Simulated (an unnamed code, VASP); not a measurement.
# IrO2: VASP beside the unnamed code, part 2 of 2

One calculation is typed for both programs; each brings its own data sets and cutoff. How far apart do they land?  The cell comes out of the VASP series on this material, whose earlier steps may have relaxed, scaled or displaced it; both programs get it as it stands.

VASP 6.6.1 and the unnamed code.

So far: The structure; VASP: relaxation of cell and atoms, PBEsol with D3(BJ).

## (3) the unnamed code: relaxation of cell and atoms, PBEsol with D3(BJ)

Level of this step: the unnamed code beside VASP: Kohn-Sham DFT, plane waves, PBEsol with D3(BJ) (unnamed code).

The unnamed code runs on its default PAW (the set named soft_2) files.

The same cell, functional, mesh and smearing now go to the unnamed code, which takes its cutoff from its data sets.

Contents of input.yaml:

```yaml
crystal:
  lattice:
    - [4.4652872718, 0.0, 0.0]
    - [0.0, 4.4652872718, 0.0]
    - [0.0, 0.0, 3.1578583612]
  atoms:
    - { symbol: Ir, position: [0.5, 0.5, 0.5] }
    - { symbol: Ir, position: [0.0, 0.0, 0.0] }
    - { symbol: O, position: [0.8089821916, 0.1910178084, 0.5] }
    - { symbol: O, position: [0.6910178084, 0.6910178084, 0.0] }
    - { symbol: O, position: [0.1910178084, 0.8089821916, 0.5] }
    - { symbol: O, position: [0.3089821916, 0.3089821916, 0.0] }
hamiltonian:
  xc: pbesol
  pseudopotentials: { kind: paw }
  dispersion: d3bj
kpoints:
  mp_grid: { grid: [8, 8, 10] }
scf:
  occupations: { method: methfessel_paxton, width: 0.15 }
relax:
  f_tol: 0.01
  max_steps: 60
  cell: { stress_tol: 0.05 }
output:
  forces: true
  stress: true
```

The run is started by

```bash
> dft run input.yaml --threads 4 --pin off --max-ram 9216MiB --backend cpu --events-out ev --progress --plain --runs-dir out
```

Numbers of over 12 decimals in the logs are rounded to 6 here.

Log:

```text
Engine: dft, x86_64-unknown-linux-gnu
Pseudopotentials: kind: paw
Pseudopotential: Ir, paw, valence charge 17, recommended cutoff 420 eV (normal), Ir.paw
Pseudopotential: O, paw, valence charge 6, recommended cutoff 420 eV (normal), O.paw
Functional definition: PBEsol
  exchange = pbesol_x
  correlation = pbesol_c
Crystal: 6 atoms, lattice volume = 62.964 Å³
Basis set: ecut = 420 eV, 1243 PW (Γ), exchange–correlation on 60×60×48 points (8 copies of the dense FFT grid, shifted against one another)
Bands: 35, of which v1, the nominal top of the filled ones, is band 29 counted from 1 (28 counted from 0)
Symmetry: 16 space group operations
Space group: P42/mnm (ITA 136), of the structure as read, at distance tolerance 4.0e-5 Å
k-points: 90 of 640
Non-local potential: Ir, projectors of the file, l = 0: 3, l = 1: 2, l = 2: 2, l = 3: 1
Non-local potential: O, projectors of the file, l = 0: 2, l = 1: 2, l = 2: 1
PAW form: soft (Blöchl's): semilocal exchange-correlation on the pseudo side does not see the compensation charge
PAW frozen core: Ir, regenerated for the run's functional, and the local potential with it (the file was generated under x = pbe(κ = 0.804, μ = 0.219515), c = pbe(β = 0.066725))
PAW frozen core: O, regenerated for the run's functional, and the local potential with it (the file was generated under x = pbe(κ = 0.804, μ = 0.219515), c = pbe(β = 0.066725))
PAW one-centre angular grid: Ir, 590 points (default); XC on 64 Gauss nodes
PAW one-centre angular grid: O, 110 points (default); XC on 64 Gauss nodes
Initial density: superposition of atomic densities (neutral atoms: chi_scale 0, normalization atom), corrected by the library's trained network
Initial wavefunctions: pseudopotential atomic-orbital guess
Functional: x = pbesol(κ = 0.804, μ = 0.123457), c = pbesol(β = 0.046)
SCF iter   1: F=—  HF=-25837.829715 eV  |F-HF|=—  |Δ(HF+E_count)|=         —  Δρ=1.95e-2  dr2=1.86e-1  ethr=1.77e-3  ⟨swp⟩=5.2  Hψ=11775  notcnv=0
preconditioner: auto → LDOS  [metal: Δε(μ)=0.037 eV  Ē_g=11.179 eV  σ=0.150 eV  W_gap=0.21  n_scr=18 (ndim 8)  ℏωp=30.3 eV  f_vac=0.027  D(μ)=2.47/eV (n_scr^D=18)  β→1.0]
SCF iter   2: F=—  HF=-25837.796757 eV  |F-HF|=—  |Δ(HF+E_count)|=   3.30e-2  S|Δr|=    0.00e0  Δρ=1.17e-2  dr2=3.36e-2  ethr=3.20e-4  ⟨swp⟩=2.0  Hψ=6173  notcnv=0  defer=93
SCF iter   3: F=—  HF=-25837.786868 eV  |F-HF|=—  |Δ(HF+E_count)|=   9.89e-3  S|Δr|=    0.00e0  Δρ=3.07e-3  dr2=4.53e-3  ethr=5.79e-5  ⟨swp⟩=2.0  Hψ=4924  notcnv=0  defer=93
SCF iter   4: F=—  HF=-25837.786015 eV  |F-HF|=—  |Δ(HF+E_count)|=   8.52e-4  S|Δr|=    0.00e0  Δρ=5.91e-4  dr2=1.82e-4  ethr=7.81e-6  ⟨swp⟩=2.4  Hψ=4570  notcnv=0  defer=93
SCF iter   5: F=—  HF=-25837.785969 eV  |F-HF|=—  |Δ(HF+E_count)|=   4.62e-5  S|Δr|=    0.00e0  Δρ=9.56e-5  dr2=2.99e-6  ethr=3.13e-7  ⟨swp⟩=2.1  Hψ=4672  notcnv=0  defer=93
SCF iter   6: F=—  HF=-25837.785964 eV  |F-HF|=—  |Δ(HF+E_count)|=   5.70e-6  S|Δr|=    0.00e0  Δρ=1.54e-5  dr2=5.67e-8  ethr=1.72e-10  ⟨swp⟩=3.2  Hψ=13821  notcnv=0
SCF iter   7: F=-25837.785964 eV  HF=-25837.785964 eV  |F-HF|=3.02e-10  |Δ(HF+E_count)|=   2.60e-8  S|Δr|=    0.00e0  Δρ=2.70e-6  dr2=3.11e-9  ethr=9.77e-11  ⟨swp⟩=2.0  Hψ=10901  notcnv=0
SCF 1 converged in 7 iterations: F = -25837.785964 eV  dr2 = 3.11e-9
  greatest PAW one-centre occupation: 1.000 electrons in one spin orbital (limit 2), on the Ir atom at site 1 (counted from 0), in its partial waves of l = 0
relax step   1: F+E_penalty+E_count = -25837.78596367 eV  Δ(F+E_penalty+E_count) = +0.000e0 eV  max|allowed force component| = 1.956e-3 eV/Å  Δτ_max = 0.0000 Å  P = -3.032 GPa  Ω = 62.964 Å³  (7 SCF iters, dr2 threshold 1.00e-7 eV, accepted)
[...]
relax step   2: F+E_penalty+E_count = -25837.79465596 eV  Δ(F+E_penalty+E_count) = -8.692e-3 eV  max|allowed force component| = 2.053e-3 eV/Å  Δτ_max = 0.0008 Å  P = -0.037 GPa  Ω = 62.382 Å³  energy of the carried Pulay correction = +2.992e-3 eV  (4 SCF iters, dr2 threshold 6.00e-7 eV, accepted)
[...]
relax step   3: F+E_penalty+E_count = -25837.79476592 eV  Δ(F+E_penalty+E_count) = -1.100e-4 eV  max|allowed force component| = 4.182e-4 eV/Å  Δτ_max = 0.0004 Å  P = +0.004 GPa  Ω = 62.366 Å³  energy of the carried Pulay correction = +3.085e-3 eV  (4 SCF iters, dr2 threshold 2.32e-8 eV, accepted)
[...]
relax step   4: F+E_penalty+E_count = -25837.79177445 eV  Δ(F+E_penalty+E_count) = +2.991e-3 eV  max|allowed force component| = 3.436e-4 eV/Å  Δτ_max = 0.0000 Å  P = -0.076 GPa  Ω = 62.366 Å³  stress off target by 9.70e-2 GPa  SCF on the basis re-selected at this cell (its energy is not comparable with the rows above)  (6 SCF iters)
[...]
relax step   5: F+E_penalty+E_count = -25837.79185289 eV  Δ(F+E_penalty+E_count) = -7.844e-5 eV  max|allowed force component| = 9.369e-5 eV/Å  Δτ_max = 0.0000 Å  P = +0.000 GPa  Ω = 62.352 Å³  energy of the carried Pulay correction = +7.481e-5 eV  (3 SCF iters, dr2 threshold 2.35e-8 eV, accepted)
[...]
relax step   6: F+E_penalty+E_count = -25837.79177667 eV  Δ(F+E_penalty+E_count) = +7.622e-5 eV  max|allowed force component| = 9.414e-5 eV/Å  Δτ_max = 0.0000 Å  P = -0.001 GPa  Ω = 62.352 Å³  stress off target by 1.26e-3 GPa  SCF on the basis re-selected at this cell (its energy is not comparable with the rows above)  (4 SCF iters)
basis re-selected at this cell: Δ(F+E_penalty+E_count) = +7.622e-5 eV, ΔP = -0.001 GPa vs the last step (what re-selecting the basis moved, of the pressure what is left beyond the Pulay correction that the steps carried, after the strain that the cell walked since its last selection, with what the two solves' SCF thresholds leave and, on support functions, any second-order correction that the steps lacked; it is no m [...]
SCF converged after 4 iterations
Stability not checked: this state was not tested for a lower state beside it, because cold or Methfessel-Paxton smearing, or corrected tetrahedra, fill the levels in a way that the test cannot read (fill_not_monotonic; see scf.lower_state_search)
Free energy (F): -25837.791777 eV
Harris-Foulkes:  -25837.791777 eV  (|F-HF|=1.82e-11)
Internal energy: -25837.793957 eV  (E = F + TS)
E sigma→0 (E₀):  -25837.792322 eV
Entropy (-TS):   0.002180 eV (0.363 meV/atom)
Fermi energy:    14.974035 eV
--- Per-component energies (eV) ---
  E_band       = -438.929283
  E_kinetic    = 1942.204437
  E_local      = -4381.054952  (includes V_loc(G=0)·N_el)
  E_nonlocal   = 346.915455
  E_hartree    = 1615.197326
  E_xc         = -819.130328
  E_vxc        = -966.542999  (∫ρ·V_xc dr)
  E_paw        = -18786.600252  (= ΣΔE_a)
  E_vpaw       = -610.855857  (= ΣTr[D̂ρ^β])
  E_aug_tail   = 0.010093  (compensation charges beyond the density's cutoff)
  E_ewald      = -5754.724160
  E_disp       = -1.283298  (pairwise vdW)
  E_core_change = 0.671721  (= ΣΔE_core)
  E_smearing   = 0.002180  (= −TS)
  E_closure    = -0.000000  (closes the sum)
  Σ components = -25837.791777   (vs F -25837.791777, Δ=0.00e0)
--- Forces (eV/Å), atoms counted from 1 ---
  atom   1  Ir    -0.00000000    -0.00000000     0.00000000
  atom   2  Ir     0.00000000     0.00000000    -0.00000000
  atom   3  O     -0.00009414     0.00009414    -0.00000000
  atom   4  O      0.00009414     0.00009414    -0.00000000
  atom   5  O      0.00009414    -0.00009414     0.00000000
  atom   6  O     -0.00009414    -0.00009414     0.00000000
  max |Σ_I F_I| component: 6.94e-18 eV/Å
--- Stress (GPa, compression-positive) ---
       -0.001260      -0.000000       0.000000
       -0.000000      -0.001260      -0.000000
        0.000000      -0.000000       0.000977
  P = ⅓ Tr σ = -0.0005 GPa (-0.005 kbar)
--- Relaxed structure (4 steps of the walk, 4 accepted, 2 SCFs on fresh bases) ---
  F+E_penalty+E_count = -25837.79177667 eV   max|allowed force component| = 9.414e-5 eV/Å   (the final SCF, on the basis selected at the relaxed cell)
  cell:  # Å, volume = 62.3518 Å³
    - [4.451083, 0, 0.0]
    - [0, 4.451083, 0.0]
    - [0.0, 0.0, 3.147152]
  atoms:
    - { symbol: Ir, position: [0.5, 0.5, 0.500000] }
    - { symbol: Ir, position: [0, 0, 0.0] }
    - { symbol: O, position: [0.808914, 0.191086, 0.500000] }
    - { symbol: O, position: [0.691086, 0.691086, 0.0] }
    - { symbol: O, position: [0.191086, 0.808914, 0.500000] }
    - { symbol: O, position: [0.308914, 0.308914, 0.0] }
```

Elapsed: 6.7 s, on 4 threads of Intel Xeon 6975P-C (Granite Rapids), shared host; peak memory 0.53 GiB.

## (4) Side by side

Known differences besides the PAW data sets themselves: both relaxations stop at a tolerance, which leaves soft axes loose, and VASP keeps its plane-wave basis; the data sets hold 58 valence electrons in the unnamed code (default PAW (the set named soft_2) files) and 42 in VASP; the cutoff is 420 eV in the unnamed code and 520 eV in VASP; the unnamed code makes its cores anew for this functional, VASP keeps those of its PBE data sets; the unnamed code adds a Pulay correction to the stress that steers its cell, VASP none. Total energies have different zeros and are not compared.

The two programs side by side:

```csv
quantity,unnamed code,VASP,difference
volume (Å³),62.35,62.95,-0.95 %
"edge a after relaxation, in the typed setting (Å)",4.451,4.465,-0.31 %
"edge c after relaxation, in the typed setting (Å)",3.147,3.158,-0.34 %
```

The walks stopped with 0.00 GPa left in the unnamed code and 0.03 GPa in VASP; each walk ends within a tolerance, so the volume difference is uncertain by about these residues over the bulk modulus, most in soft cells.

## (5) the unnamed code: relaxation of cell and atoms, PBEsol, spin-orbit coupling

The relaxed volume is the usual yardstick between codes: its relative difference is about their pressure difference at one cell divided by the bulk modulus. The cell compared in this pair holds 64.00 Å³, against 62.96 Å³ for the pair before.

The cell comes out of the VASP series on this material, whose earlier steps may have relaxed, scaled or displaced it; both programs get it as it stands.

input.yaml, the sections that differ from step 3:

```yaml
crystal:
  lattice:
    - [4.4961415696, 0.0, 0.0]
    - [0.0, 4.4961415696, 0.0]
    - [0.0, 0.0, 3.1658380872]
  atoms:
    - { symbol: Ir, position: [0.5, 0.5, 0.5] }
    - { symbol: Ir, position: [0.0, 0.0, 0.0] }
    - { symbol: O, position: [0.8085416948, 0.1914583052, 0.5] }
    - { symbol: O, position: [0.6914583052, 0.6914583052, 0.0] }
    - { symbol: O, position: [0.1914583052, 0.8085416948, 0.5] }
    - { symbol: O, position: [0.3085416948, 0.3085416948, 0.0] }
hamiltonian:
  xc: pbesol
  pseudopotentials: { kind: paw_fr }
magnetization:
  noncollinear: true
  spin_orbit: true
kpoints:
  mp_grid: { grid: [6, 6, 8] }
# scf, relax, output: as in step 3
```

Log:

```text
[...]
non-collinear run that drives no moment, with spin-orbit: no starting moment large enough to seed its density (crystal.atoms[].spin), no starting occupations that ask for one, no magnetisation constraint and no magnetic field, so the semilocal B_xc is pinned to zero
Crystal: 6 atoms, lattice volume = 63.998 Å³
[...]
cell:  # Å, volume = 63.3851 Å³
    - [4.482034, 0, 0]
    - [0, 4.482034, 0]
    - [0, 0, 3.155273]
  atoms:
    - { symbol: Ir, position: [0.5, 0.5, 0.5] }
    - { symbol: Ir, position: [0, 0, 0] }
    - { symbol: O, position: [0.808447, 0.191553, 0.5] }
    - { symbol: O, position: [0.691553, 0.691553, 0] }
    - { symbol: O, position: [0.191553, 0.808447, 0.5] }
    - { symbol: O, position: [0.308447, 0.308447, 0] }
[key lines of the parts left out:]
SCF converged after 4 iterations
Magnetization: |M| = 0.0000 μB,  M = (+0.0000, +0.0000, +0.0000) μB
Free energy (F): -25899.212285 eV
Fermi energy:    14.633066 eV
P = ⅓ Tr σ = -0.0011 GPa (-0.011 kbar)
```

Elapsed: 27 s, on 4 threads; peak memory 0.86 GiB; 1.7 min of CPU time.

## (6) VASP: relaxation of cell and atoms, PBEsol, spin-orbit coupling

The same cell, functional, mesh and smearing now go to VASP, with its own data sets and cutoff.

Contents of INCAR:

```
SYSTEM = IrO2
PREC = Accurate
ENCUT = 520
EDIFF = 1E-06
NELM = 100
ISMEAR = 1
SIGMA = 0.15
LREAL = .FALSE.
ALGO = Normal
GGA = PS
LNONCOLLINEAR = .TRUE.
MAGMOM = 0 0 0 0 0 0 0 0 0 0 0 0 0 0 0 0 0 0
NBANDS = 54
GGA_COMPAT = .FALSE.
LASPH = .TRUE.
LSORBIT = .TRUE.
LMAXMIX = 4
LORBIT = 11
LWAVE = .FALSE.
LCHARG = .FALSE.
KPAR = 8
IBRION = 2
NSW = 50
ISIF = 3
EDIFFG = -0.006
```

Contents of POSCAR:

```
IrO2
1.0
    4.4961415696      0.0000000000      0.0000000000
    0.0000000000      4.4961415696      0.0000000000
    0.0000000000      0.0000000000      3.1658380872
Ir O
2 4
Direct
    0.5000000000      0.5000000000      0.5000000000
    0.0000000000      0.0000000000      0.0000000000
    0.8085416948      0.1914583052      0.5000000000
    0.6914583052      0.6914583052      0.0000000000
    0.1914583052      0.8085416948      0.5000000000
    0.3085416948      0.3085416948      0.0000000000
```

Contents of KPOINTS:

```
Automatic mesh
0
Gamma
6 6 8
0 0 0
```

PAW data sets: Ir and O (PBE family, release 64).

The run is started by

```bash
> mpirun -np 8 vasp_ncl
```

Log:

```text
[banner, memory and clock lines left out]
running    8 mpi-ranks, on    1 nodes
[...]
[... a notice as in an earlier step ...]

 [... a notice as in an earlier step ...]

 LDA part: xc-table for (Slater+PW92), standard interpolation
 POSCAR, INCAR and KPOINTS ok, starting setup
[...]
entering main loop
       N       E                     dE             d eps       ncg     rms          rms(c)
DAV:   1     0.487994600980E+03    0.48799E+03   -0.20607E+04  5408   0.156E+03
DAV:   2     0.670509442689E+01   -0.48129E+03   -0.45869E+03  5502   0.456E+02
DAV:   3    -0.513227532096E+02   -0.58028E+02   -0.55361E+02  7000   0.167E+02
DAV:   4    -0.538699229208E+02   -0.25472E+01   -0.25207E+01  6634   0.351E+01
[...]
DAV:  13    -0.465417478277E+02   -0.51122E-05   -0.29407E-05  7184   0.448E-02    0.562E-02
DAV:  14    -0.465417415406E+02    0.62871E-05   -0.19235E-05  6890   0.410E-02    0.141E-02
DAV:  15    -0.465417412807E+02    0.25984E-06   -0.90993E-07  3580   0.741E-03
   1 F= -.46541741E+02 E0= -.46540883E+02  d E =-.465417E+02  mag=    -0.0000     0.0000    -0.0000
[...]
reached required accuracy - stopping structural energy minimisation
```

Hardware: 8 MPI ranks of AMD EPYC 7R43 (Zen 3), shared host.

Parts of OUTCAR (step 6):

```text
  Total       -0.0246308     -0.0246308      0.0073106      0.0000000      0.0000000      0.0000000
  in kB       -0.6166245     -0.6166245      0.1830185      0.0000000      0.0000000      0.0000000
  external PRESSURE =      -0.3500768 kB  Pullay stress =       0.0000000 kB

 POSITION                                       TOTAL-FORCE (eV/Angst)
 -----------------------------------------------------------------------------------
      2.24807      2.24807      1.58292        -0.000000      0.000000     -0.000000
      0.00000      0.00000      0.00000        -0.000000      0.000000     -0.000000
      3.63532      0.86082      1.58292        -0.004114      0.004114      0.000000
      3.10889      3.10889      0.00000         0.004114      0.004114     -0.000000
      0.86082      3.63532      1.58292         0.004114     -0.004114     -0.000000
      1.38725      1.38725      0.00000        -0.004114     -0.004114      0.000000
 -----------------------------------------------------------------------------------
    total drift:                                0.000000     -0.000000      0.000000

  FREE ENERGIE OF THE ION-ELECTRON SYSTEM (eV)
  ---------------------------------------------------
  free  energy   TOTEN  =       -46.5417412807 eV

  energy  without entropy=      -46.5391665270  energy(sigma->0) =      -46.54088303

 magnetization (x)
# of ion       s       p       d       tot
------------------------------------------
    1        0.000   0.000   0.000   0.000
    2        0.000   0.000   0.000   0.000
    3        0.000   0.000   0.000   0.000
    4        0.000   0.000   0.000   0.000
    5        0.000   0.000   0.000   0.000
    6        0.000   0.000   0.000   0.000
--------------------------------------------------
tot          0.000   0.000   0.000   0.000

 magnetization (y)
# of ion       s       p       d       tot
------------------------------------------
    1        0.000   0.000   0.000   0.000
    2        0.000   0.000   0.000   0.000
    3        0.000   0.000   0.000   0.000
    4        0.000   0.000   0.000   0.000
    5        0.000   0.000   0.000   0.000
    6        0.000   0.000   0.000   0.000
--------------------------------------------------
tot          0.000   0.000   0.000   0.000

 magnetization (z)
# of ion       s       p       d       tot
------------------------------------------
    1        0.000   0.000   0.000   0.000
    2       -0.000   0.000  -0.000  -0.000
    3        0.000   0.000   0.000   0.000
    4        0.000   0.000   0.000   0.000
    5        0.000   0.000   0.000   0.000
    6        0.000   0.000   0.000   0.000
--------------------------------------------------
tot         -0.000   0.000  -0.000   0.000

[... 1 part as in an earlier step ...]

[... 3 further parts left out ...]
[key lines of the parts left out:]
E-fermi :   6.1079
```

## (7) Side by side

What differs besides the data sets and the points named for the pairs above, as far as they apply: spin-orbit coupling enters by fully relativistic files in the unnamed code and inside the spheres in VASP; the data sets hold 58 valence electrons in the unnamed code (fully relativistic PAW (standard-fr) files) and 42 in VASP. Total energies have different zeros and are not compared.

The two programs side by side:

```csv
quantity,unnamed code,VASP,difference
volume (Å³),63.39,64.00,-0.96 %
"edge a after relaxation, in the typed setting (Å)",4.482,4.496,-0.31 %
"edge c after relaxation, in the typed setting (Å)",3.155,3.166,-0.33 %
```

The walks stopped with 0.00 GPa left in the unnamed code and -0.04 GPa in VASP; each walk ends within a tolerance, so the volume difference is uncertain by about these residues over the bulk modulus, most in soft cells.

## (8) Results

* difference in volume (relaxation of cell and atoms, PBEsol with D3(BJ)): -0.95 %
* difference in volume (relaxation of cell and atoms, PBEsol, spin-orbit coupling): -0.96 %

What this shows: The difference in volume is -0.96 % (relaxation of cell and atoms, PBEsol, spin-orbit coupling), within the 1.2 % picked in this series as the mark of a large difference, as far as the stopping tolerances let one tell. How closely two codes agree says nothing of how well the functional describes the real material.

[Lines on the potential files, build, host, timing and source positions are cut from VASP's logs without a mark.]

[Logs are printed without paths, hosts, clocks, repeated set-up lines and the standing remarks that a program may print on its own settings, such as how far it seeks lower states.]

[Hosts, paths, dates, database ids (printed as entryN), source tags and the programs' standing remarks are cut or masked in the printed files.]
